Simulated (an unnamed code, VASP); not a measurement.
This is a calculation of Ge3Pd for VASP 6.6.1.

File INCAR:

```
SYSTEM = Ge3Pd
PREC = Accurate
ENCUT = 520
EDIFF = 1E-6
ISMEAR = -1
SIGMA = 0.05
LREAL = .FALSE.
LASPH = .TRUE.
NELM = 100
ALGO = Normal
ISIF = 2
LWAVE = .FALSE.
LCHARG = .FALSE.
GGA = PS
NBANDS = 34
```

The input KPOINTS:

```
regular mesh
0
G
  7 7 7
  0 0 0
```

The input POSCAR:

```
Ge3Pd
1.0
    4.1420230000      0.0000000000      0.0000000000
    0.0000000000      4.1420230000      0.0000000000
    0.0000000000      0.0000000000      4.1420230000
Pd Ge
1 3
Direct
    0.0062200000     -0.0041410000     -0.0168690000
    0.5003990000      0.4962790000      0.0000570000
    0.4994620000      0.0056850000      0.4990230000
    0.0096160000      0.4934890000      0.5061080000
```

Potentials or basis: VASP PAW PBE potentials, release 64 (Pd, Ge_d).

The run is started by

```bash
$ cat potpaw_PBE.64/Pd/POTCAR potpaw_PBE.64/Ge_d/POTCAR > POTCAR
$ mpirun -np 1 vasp_std > vasp.out
```

Task: Set up the same calculation for the unnamed code. Potentials there: unnamed-code PAW.

Result: As run (the cutoff follows the program's own potentials):

File input.yaml:

```yaml
crystal:
  lattice:
    - [4.142023, 0.0, 0.0]
    - [0.0, 4.142023, 0.0]
    - [0.0, 0.0, 4.142023]
  atoms:
    - { symbol: Pd, position: [0.00622, -0.004141, -0.016869] }
    - { symbol: Ge, position: [0.500399, 0.496279, 5.7e-05] }
    - { symbol: Ge, position: [0.499462, 0.005685, 0.499023] }
    - { symbol: Ge, position: [0.009616, 0.493489, 0.506108] }
hamiltonian:
  xc: pbesol
  pseudopotentials: { kind: paw }
kpoints:
  mp_grid: { grid: [7, 7, 7] }
scf:
  occupations: { method: fermi_dirac, width: 0.05 }
output:
  forces: true
  stress: true
  eigenvalues: true
```

Potentials or basis: unnamed-code PAW.

Launch:

```sh
$ dft run input.yaml --threads 1 --pin off --max-ram 3584MiB --backend cpu --events-out ev --progress --plain --runs-dir out
```

Both were run:

|  | VASP | unnamed code | unnamed code less VASP |
| --- | --- | --- | --- |
| gap on the k mesh at the Fermi level (eV) | none | none | - |
| pressure (GPa) | -4.6 | -4.6 | 0.00 |
| rms of the force components (eV/Å) | 0.066 | 0.066 | -0.0007 |

Atom by atom the forces differ by 0.001 eV/Å (rms over components). A gap of «none» marks a metal or a gap that the smearing closes. The two sets of potentials don't hold the same shells in valence.

Caveats: the PAW data sets were made with another functional, which shifts forces and pressure a little (VASP); the PAW data sets come from PBE, with cores solved anew for the run's functional, which leaves a small shift of forces and pressure (unnamed code).

How long it took:

|  | VASP | unnamed code |
| --- | --- | --- |
| wall time | not given | 28 s |
| run on | 1 core | 2 threads |
| processor | Intel Xeon 6975P-C (Granite Rapids) | AMD EPYC 7R43 (Zen 3) |
| launch command | `mpirun -np 1 vasp_std > vasp.out` | `dft run input.yaml --threads 2 --pin off --max-ram 5632MiB --backend cpu --events-out ev --progress --plain --runs-dir out` |

Each run was timed once on a host shared with other jobs, which can slow it. A run may also have computed things that aren't shown. The unnamed code was a development build. These times show the scale of the cost.
